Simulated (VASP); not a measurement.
# Li2Pt (P6/mmm) in VASP: further runs

Runs on Li2Pt. Level: PBEsol. Tasks: single point, relaxation of cell and atoms.

Program: VASP 6.6.1. These are calculated values, not measurements. Logs are shortened: lines on timing, memory, paths and dates and some standing lists are left out, and cuts for length are marked.

**1. The cell of the first run**

The structure is hexagonal, space group P6/mmm (No. 191). The conventional cell has a = 4.164 Å, b = 4.164 Å, c = 2.636 Å, α = 90.00°, β = 90.00°, γ = 120.00°. Li (site symmetry -6m2) has 5 Li at 2.40 to 2.64 Å and 6 Pt at 2.74 Å within 3.2 Å. Pt (site symmetry 6/mmm) has 2 Pt at 2.64 Å and 12 Li at 2.74 Å within 3.5 Å.

**2. Single point, PBEsol**

Contents of INCAR:

```
ALGO = Normal ; EDIFF = 1E-6
ENCUT = 520 ; GGA = PS
ISIF = 2 ; ISMEAR = 0
LASPH = T ; LCHARG = F
LREAL = F ; LWAVE = F
NBANDS = 15 ; NELM = 100
PREC = Accurate ; SIGMA = 0.3
```

Contents of KPOINTS:

```
k-points
0
Gamma
  12 12 16
```

Contents of POSCAR:

```
Li2Pt
1.0
    4.1643213339      0.0000000000      0.0000000000
   -2.0821606669      3.6064080647      0.0000000000
    0.0000000000      0.0000000000      2.6358849652
Li Pt
2 1
Direct
    0.3333333333      0.6666666667      0.5000000000
    0.6666666667      0.3333333333      0.5000000000
    0.0000000000      0.0000000000      0.0000000000
```

Potentials or basis: VASP PAW PBE potentials, release 64 (Li_sv, Pt).

Launch:

```bash
$ cat potpaw_PBE.64/Li_sv/POTCAR potpaw_PBE.64/Pt/POTCAR > POTCAR
$ mpirun -np 1 vasp_std > vasp.out
```

OUTCAR:

```text
EDIFF = 1E-6
   ENCUT = 520
   GGA = PS
   ISIF = 2
   ISMEAR = 0
   LASPH = T
   LREAL = F
   NELM = 100
   PREC = Accurate

 ion  position               nearest neighbor table
   1  0.333  0.667  0.500-   2 2.40   2 2.40   2 2.40   3 2.74   3 2.74   3 2.74   3 2.74   3 2.74
                             3 2.74
   2  0.667  0.333  0.500-   1 2.40   1 2.40   1 2.40   3 2.74   3 2.74   3 2.74   3 2.74   3 2.74
                             3 2.74
   3  0.000  0.000  0.000-   1 2.74   2 2.74   1 2.74   2 2.74   1 2.74   1 2.74   2 2.74   2 2.74
                             2 2.74   2 2.74   1 2.74   1 2.74

  LATTYP: Found a hexagonal cell.
 ALAT       =     4.1643213339
 C/A-ratio  =     0.6329686770

  Lattice vectors:

 A1 = (   4.1643213339,   0.0000000000,   0.0000000000)
 A2 = (  -2.0821606669,   3.6064080647,   0.0000000000)
 A3 = (   0.0000000000,   0.0000000000,   2.6358849652)

Analysis of symmetry for initial positions (statically):
=====================================================================
 Subroutine PRICEL returns:
 Original cell was already a primitive cell.

 Routine SETGRP: Setting up the symmetry group for a
 hexagonal supercell.

 Subroutine GETGRP returns: Found 24 space group operations
 (whereof 24 operations were pure point group operations)
 out of a pool of 24 trial point group operations.

The static configuration has the point symmetry D_6h.

Analysis of symmetry for dynamics (positions and initial velocities):
=====================================================================
 Subroutine PRICEL returns:
 Original cell was already a primitive cell.

 Routine SETGRP: Setting up the symmetry group for a
 hexagonal supercell.

 Subroutine GETGRP returns: Found 24 space group operations
 (whereof 24 operations were pure point group operations)
 out of a pool of 24 trial point group operations.

The dynamic configuration has the point symmetry D_6h.

 Subroutine INISYM returns: Found 24 space group operations
 (whereof 24 operations are pure point group operations),
 and found     1 'primitive' translations

----------------------------------------------------------------------------------------

                                     Primitive cell

  volume of cell :      39.5864

  direct lattice vectors                    reciprocal lattice vectors
     4.164321334  0.000000000  0.000000000     0.240135167  0.138642103  0.000000000
    -2.082160667  3.606408065  0.000000000     0.000000000  0.277284207  0.000000000
     0.000000000  0.000000000  2.635884965     0.000000000  0.000000000  0.379379227

  length of vectors
     4.164321334  4.164321334  2.635884965     0.277284207  0.277284207  0.379379227

  position of ions in fractional coordinates (direct lattice)
     0.333333333  0.666666667  0.500000000
     0.666666667  0.333333333  0.500000000
     0.000000000  0.000000000  0.000000000

  ion indices of the primitive-cell ions
   primitive index   ion index
                 1           1
                 2           2
                 3           3

----------------------------------------------------------------------------------------

 KPOINTS: k-points

Automatic generation of k-mesh.
 Grid dimensions read from file:
 generate k-points for:   12   12   16

 Generating k-lattice:

  Cartesian coordinates                     Fractional coordinates (reciprocal lattice)
     0.020011264  0.011553509  0.000000000     0.083333333  0.000000000  0.000000000
     0.000000000  0.023107017  0.000000000     0.000000000  0.083333333  0.000000000
     0.000000000  0.000000000  0.023711202     0.000000000  0.000000000  0.062500000

  Length of vectors
     0.023107017  0.023107017  0.023711202

  Shift w.r.t. Gamma in fractional coordinates (k-lattice)
     0.000000000  0.000000000  0.000000000

 Subroutine IBZKPT returns following result:
 ===========================================

 Found    171 irreducible k-points:

 Following reciprocal coordinates:
            Coordinates               Weight
  0.000000  0.000000  0.000000      1.000000
  0.083333  0.000000  0.000000      6.000000
  0.166667  0.000000  0.000000      6.000000
  0.250000 -0.000000  0.000000      6.000000
  0.333333  0.000000  0.000000      6.000000
  0.416667  0.000000  0.000000      6.000000
[... 16 lines left out ...]
  0.250000 -0.000000  0.062500     12.000000
  0.333333  0.000000  0.062500     12.000000
 [... further k-points ...]
   k-points           NKPTS =    171   k-points in BZ     NKDIM =    171   number of bands    NBANDS=     15
   number of dos      NEDOS =    301   number of ions     NIONS =      3
   total plane-waves  NPLWV =  20480
   dimension x,y,z NGX =    32 NGY =   32 NGZ =   20
   dimension x,y,z NGXF=    64 NGYF=   64 NGZF=   40
   ions per type =               2   1
   NGX,Y,Z   is equivalent  to a cutoff of  12.77, 12.77, 12.61 a.u.
   NGXF,Y,Z  is equivalent  to a cutoff of  25.55, 25.55, 25.23 a.u.
 SYSTEM =  unknown system
   PREC   = accura    normal or accurate (medium, high low for compatibility)
   ISTART =      0    job   : 0-new  1-cont  2-samecut
   ICHARG =      2    charge: 1-file 2-atom 10-const
   ISPIN  =      1    spin polarized calculation?
   LNONCOLLINEAR =      F non collinear calculations
   LSORBIT =      F    spin-orbit coupling
   LASPH  =      T    aspherical Exc in radial PAW
   ENCUT  =  520.0 eV  38.22 Ry    6.18 a.u.   7.74  7.74  4.90*2*pi/ulx,y,z
   NELM   =    100;   NELMIN=  2; NELMDL= -5     # of ELM steps
   EDIFF  = 0.1E-05   stopping-criterion for ELM
   LREAL  =      F    real-space projection
   EDIFFG = 0.1E-04   stopping-criterion for IOM
   NSW    =      0    number of steps for IOM
   IBRION =     -1    ionic relax: 0-MD 1-quasi-New 2-CG
   NFREE  =      0    steps in history (QN), initial steepest desc. (CG)
   ISIF   =      2    stress and relaxation
   ISYM   =      2    0-nonsym 1-usesym 2-fastsym
   POTIM  = 0.5000    time-step for ionic-motion
   TEBEG  =    0.0;   TEEND  =   0.0 temperature during run
   PSTRESS=    0.0 pullay stress
   NELECT =      16.0000    total number of electrons
   NUPDOWN=      -1.0000    fix difference up-down
   EMIN   =  10.00;   EMAX   =-10.00  energy-range for DOS
   EFERMI =   0.00;   METHOD = LEGACY
   ISMEAR =     0;   SIGMA  =   0.30  broadening in eV -4-tet -1-fermi 0-gaus
   EFERMI_NEDOS =   21; number of points for ismear=-14 and -15
   IALGO  =     38    algorithm
   IMIX   =      4    mixing-type and parameters
     AMIX     =   0.40;   BMIX     =  1.00
     AMIX_MAG =   1.60;   BMIX_MAG =  1.00
  volume/ion in A,a.u.               =      13.20        89.05
  Fermi-wavevector in a.u.,A,eV,Ry     =   1.210411  2.287346 19.933835  1.465096
  Thomas-Fermi vector in A             =   2.345959
   LORBIT       =      0    0 simple, 1 ext, 2 COOP (PROOUT), +10 PAW based schemes
   GGA     = PS    functional components
   LHFCALC =     F    Hartree Fock is set to
   AEXX    =    0.0000 exact exchange contribution
   IVDW    =     0    specifies the selected vdW correction
   LEPSILON=     F    determine dielectric tensor
   LRPA    =     F    only Hartree local field effects (RPA)
 non-spin polarized calculation
 Gauss-broadening in eV      SIGMA  =   0.30
  energy-cutoff  :      520.00
  volume of cell :       39.59
 maximum number of plane-waves:      1102
 NGX is ok and might be reduce to    32
   NGX = 15   NGY = 15   NGZ =  9

 number of electron      15.9999996 magnetization

 Free energy of the ion-electron system (eV)
  ---------------------------------------------------
  ext. energy  EPLUGINS =         0.00000000
  ---------------------------------------------------
  free energy    TOTEN  =       -12.37128115 eV

  energy without entropy =      -12.34146311  energy(sigma->0) =      -12.35637213

 E-fermi :   5.2708     XC(G=0): -10.3877

 val. band max:        5.2526888618   @ k =   0.3333   0.2500   0.1250
 cond. band min:       5.3051939570   @ k =   0.2500   0.2500   0.1250
 fundamental gap:      0.0525050952
 Fermi energy:         5.2707788023

 k-point     1 :       0.0000    0.0000    0.0000
  band No.  band energies     occupation
      1     -39.7547      2.00000
      2     -39.6358      2.00000
      3      -1.5256      2.00000
      4       0.7315      2.00000
      5       1.8670      2.00000
      6       1.8670      2.00000
      7       4.6327      1.99737
      8       4.6327      1.99737
      9       9.0877      0.00000
     10       9.0877      0.00000
     11      11.7364      0.00000
     12      11.7364      0.00000
     13      14.4524      0.00000
     14      15.4861      0.00000
     15      17.2686      0.00000

 k-point     2 :       0.0833    0.0000    0.0000
  band No.  band energies     occupation
      1     -39.7528      2.00000
      2     -39.6373      2.00000
      3      -1.4848      2.00000
      4       0.7583      2.00000
      5       1.8667      2.00000
      6       1.9167      2.00000
      7       4.6239      1.99771
      8       4.6311      1.99744
      9       8.5014      0.00000
     10       8.7102      0.00000
     11      12.1070      0.00000
     12      12.1881      0.00000
     13      14.6086      0.00000
     14      15.7651      0.00000
     15      17.3816      0.00000

 k-point     3 :       0.1667    0.0000    0.0000
  band No.  band energies     occupation
      1     -39.7474      2.00000
      2     -39.6425      2.00000
      3      -1.3727      2.00000
      4       0.8409      2.00000
      5       1.8740      2.00000
      6       2.0613      2.00000
      7       4.5998      1.99844
      8       4.6264      1.99762
      9       7.3592      0.00000
     10       7.9560      0.00000
     11      12.5780      0.00000
     12      13.1679      0.00000
     13      15.0530      0.00000
     14      16.6262      0.00000
     15      17.7137      0.00000
[... 343 lines left out ...]
 k-point    23 :       0.2500   -0.0000    0.0625
  band No.  band energies     occupation
      1     -39.7377      2.00000
      2     -39.6494      2.00000
      3      -1.0732      2.00000
      4       1.0434      2.00000
      5       1.9488      2.00000
      6       2.3174      2.00000
      7       4.2876      2.00000
      8       4.3601      1.99998
      9       6.4006      0.00000
     10       7.4310      0.00000
     11      12.8186      0.00000
     12      14.4205      0.00000
     13      15.5875      0.00000
     14      17.3541      0.00000
     15      18.1716      0.00000

 k-point    24 :       0.3333    0.0000    0.0625
  band No.  band energies     occupation
      1     -39.7275      2.00000
      2     -39.6594      2.00000
      3      -0.9130      2.00000
      4       1.2004      2.00000
      5       2.0977      2.00000
      6       2.5848      2.00000
      7       4.1466      2.00000
      8       4.3164      1.99999
      9       5.3567      0.68531
     10       6.7665      0.00000
     11      12.9191      0.00000
     12      15.6986      0.00000
     13      16.3248      0.00000
     14      17.9188      0.00000
     15      19.6191      0.00000

 [... further k-points ...]
[... 5 lines left out ...]
  --------------------------------------------------------------------------------------
  -------------------------------------------------------------------------------------
  Total       -0.0193421     -0.0193421     -0.0530022     -0.0000000      0.0000000      0.0000000
  in kB       -0.7828307     -0.7828307     -2.1451545     -0.0000000      0.0000000      0.0000000
  external PRESSURE =      -1.2369386 kB  Pullay stress =       0.0000000 kB

 VOLUME and BASIS-vectors are now :
 -----------------------------------------------------------------------------
  energy-cutoff  :      520.00
  volume of cell :       39.59
      direct lattice vectors                 reciprocal lattice vectors
     4.164321334  0.000000000  0.000000000     0.240135167  0.138642103  0.000000000
    -2.082160667  3.606408065  0.000000000     0.000000000  0.277284207  0.000000000
     0.000000000  0.000000000  2.635884965     0.000000000  0.000000000  0.379379227

 POSITION                                       TOTAL-FORCE (eV/Angst)
 -----------------------------------------------------------------------------------
     -0.00000      2.40427      1.31794         0.000000      0.000000      0.000000
      2.08216      1.20214      1.31794        -0.000000     -0.000000      0.000000
      0.00000      0.00000      0.00000        -0.000000      0.000000      0.000000
 -----------------------------------------------------------------------------------
    total drift:                                0.000000     -0.000000     -0.000000

  FREE ENERGIE OF THE ION-ELECTRON SYSTEM (eV)
  ---------------------------------------------------
  free  energy   TOTEN  =       -12.3712811489 eV

  energy  without entropy=      -12.3414631091  energy(sigma->0) =      -12.35637213
```

It took 2.4 min on 1 thread of AMD EPYC 7R43 (Zen 3), shared host; peak memory 0.19 GiB.

Results:

* Free energy: -12.3713 eV
* Band gap on the k mesh: zero (bands 8 and 9 overlap by 1.84 eV)

Caveat: the cutoff is under 1.25 times the usual one of these potentials, so pressure, stress and relaxed cells hold a basis-set (Pulay) error; so wide a smearing shifts energies and pressures; the PAW data sets were made with another functional, which shifts forces and pressure a little; spin-orbit coupling is left out, which moves the levels of the heavy elements.

**3. Relaxation of cell and atoms, PBEsol**

This run uses another cell than the first one, of 13.46 Å³/atom.

Contents of INCAR:

```
PREC = Accurate
ENCUT = 600
EDIFF = 1E-7
ISMEAR = 0
SIGMA = 0.3
LREAL = F
LASPH = T
NELM = 100
ALGO = Normal
ISIF = 3
LWAVE = F
LCHARG = F
GGA = PS
IBRION = 2
NSW = 100
EDIFFG = -0.002
```

Contents of KPOINTS:

```
regular mesh
0
Gamma
  12 12 16
```

Contents of POSCAR:

```
Li2Pt
1.0
    4.1860000000      0.0000000000      0.0000000000
   -2.0930000000      3.6251823402      0.0000000000
    0.0000000000      0.0000000000      2.6610000000
Li Pt
2 1
Direct
    0.3333333333      0.6666666667      0.5000000000
    0.6666666667      0.3333333333      0.5000000000
    0.0000000000      0.0000000000      0.0000000000
```

Potentials or basis: VASP PAW PBE potentials, release 64 (Li_sv, Pt).

Launch:

```bash
$ cat potpaw_PBE.64/Li_sv/POTCAR potpaw_PBE.64/Pt/POTCAR > POTCAR
$ mpirun -np 1 vasp_std > vasp.out
```

OUTCAR:

```text
PREC = Accurate
   ENCUT = 600
   EDIFF = 1E-7
   ISMEAR = 0
   LREAL = F
   LASPH = T
   NELM = 100
   ISIF = 3
   GGA = PS
   IBRION = 2
   NSW = 100
   EDIFFG = -0.002

 ion  position               nearest neighbor table
   1  0.333  0.667  0.500-   2 2.42   2 2.42   2 2.42   3 2.76   3 2.76   3 2.76   3 2.76   3 2.76
                             3 2.76
   2  0.667  0.333  0.500-   1 2.42   1 2.42   1 2.42   3 2.76   3 2.76   3 2.76   3 2.76   3 2.76
                             3 2.76
   3  0.000  0.000  0.000-   1 2.76   2 2.76   1 2.76   2 2.76   1 2.76   1 2.76   2 2.76   2 2.76
                             2 2.76   2 2.76   1 2.76   1 2.76

  LATTYP: Found a hexagonal cell.
 ALAT       =     4.1860000000
 C/A-ratio  =     0.6356903966

  Lattice vectors:

 A1 = (   4.1860000000,   0.0000000000,   0.0000000000)
 A2 = (  -2.0930000000,   3.6251823402,   0.0000000000)
[... 453 lines left out ...]
 fundamental gap:      0.0524066595
 Fermi energy:         5.2854435559

 k-point     1 :       0.0000    0.0000    0.0000
  band No.  band energies     occupation
      1     -39.7339      2.00000
      2     -39.6146      2.00000
      3      -1.5209      2.00000
      4       0.7353      2.00000
      5       1.8741      2.00000
      6       1.8741      2.00000
      7       4.6489      1.99731
      8       4.6489      1.99731
      9       9.1032      0.00000
     10       9.1032      0.00000
     11      11.7571      0.00000
     12      11.7571      0.00000
[... 331 lines left out ...]
 k-point    24 :       0.3333    0.0000    0.0625
  band No.  band energies     occupation
      1     -39.7068      2.00000
      2     -39.6385      2.00000
      3      -0.9088      2.00000
      4       1.2058      2.00000
      5       2.1058      2.00000
      6       2.5934      2.00000
      7       4.1603      2.00000
      8       4.3310      1.99999
      9       5.3708      0.68732
     10       6.7804      0.00000
     11      12.9421      0.00000
     12      15.7208      0.00000

 [... further k-points ...]
[... 5 lines left out ...]
  --------------------------------------------------------------------------------------
  -------------------------------------------------------------------------------------
  Total        0.0006841      0.0006841     -0.0009737      0.0000000      0.0000000      0.0000000
  in kB        0.0277363      0.0277363     -0.0394747      0.0000000      0.0000000      0.0000000
  external PRESSURE =       0.0053326 kB  Pullay stress =       0.0000000 kB
[... 18 lines left out ...]
  FREE ENERGIE OF THE ION-ELECTRON SYSTEM (eV)
  ---------------------------------------------------
  free  energy   TOTEN  =       -12.3741769422 eV

  energy  without entropy=      -12.3444024124  energy(sigma->0) =      -12.35928968

 reached required accuracy - stopping structural energy minimisation
```

CONTCAR:

```text
Li2Pt
   1.00000000000000
     4.1623674618211819    0.0000000000000000    0.0000000000000000
    -2.0811837309105909    3.6047159617819422   -0.0000000000000000
     0.0000000000000000   -0.0000000000000000    2.6339127368126478
  Li              Pt
     2     1
Direct
     0.3333333332999970    0.6666666667000030    0.5000000000000000
     0.6666666667000030    0.3333333332999970    0.5000000000000000
     0.0000000000000000    0.0000000000000000    0.0000000000000000

  0.00000000E+00  0.00000000E+00  0.00000000E+00
  0.00000000E+00  0.00000000E+00  0.00000000E+00
  0.00000000E+00  0.00000000E+00  0.00000000E+00
```

Wall time 11 min (1 thread of AMD EPYC 7R43 (Zen 3), shared host); peak memory 0.27 GiB.

Results:

```
Free energy                           : -12.3742 eV
Relaxed volume                        : 13.17 Å³/atom
Relaxed cell                          : a = 4.162 Å, b = 4.162 Å, c = 2.634 Å, α = 90.00°, β = 90.00°, γ = 120.00°
Space group after relaxing (to 0.1 Å) : P6/mmm (No. 191)
Energy gained by relaxing             : 1.9 meV/atom
Ionic steps                           : 8
Pressure after relaxing               : 0.0 GPa
Band gap on the k mesh                : zero (bands 8 and 9 overlap by 1.84 eV)
```

The path:
| step | energy change (eV) | largest force (eV/Å) | pressure (GPa) | volume (Å³) |
| --- | --- | --- | --- | --- |
| 1 | 0.0000 | 0.0000 | -1.76 | 40.38 |
| 2 | -0.0054 | 0.0000 | 0.09 | 39.52 |
| 3 | -0.0055 | 0.0000 | -0.06 | 39.59 |
| 4 | -0.0055 | 0.0000 | -0.10 | 39.61 |
| 5 | -0.0055 | 0.0000 | -0.07 | 39.57 |
| 6 | -0.0056 | 0.0000 | -0.03 | 39.53 |
| 7 | -0.0056 | 0.0000 | 0.02 | 39.51 |
| 8 | -0.0056 | 0.0000 | 0.00 | 39.52 |

Final structure:
```yaml
crystal:
  lattice:
    - [4.16237, 0.00000, 0.00000]
    - [-2.08118, 3.60472, 0.00000]
    - [0.00000, 0.00000, 2.63391]
  atoms:
    - { symbol: Li, position: [0.33333, 0.66667, 0.50000] }
    - { symbol: Li, position: [0.66667, 0.33333, 0.50000] }
    - { symbol: Pt, position: [0.00000, 0.00000, 0.00000] }
```

Caveat: the cutoff is under 1.25 times the usual one of these potentials, so pressure, stress and relaxed cells hold a basis-set (Pulay) error; so wide a smearing shifts energies and pressures; the PAW data sets were made with another functional, which shifts forces and pressure a little; spin-orbit coupling is left out, which moves the levels of the heavy elements.

[end of part 1 of 2]
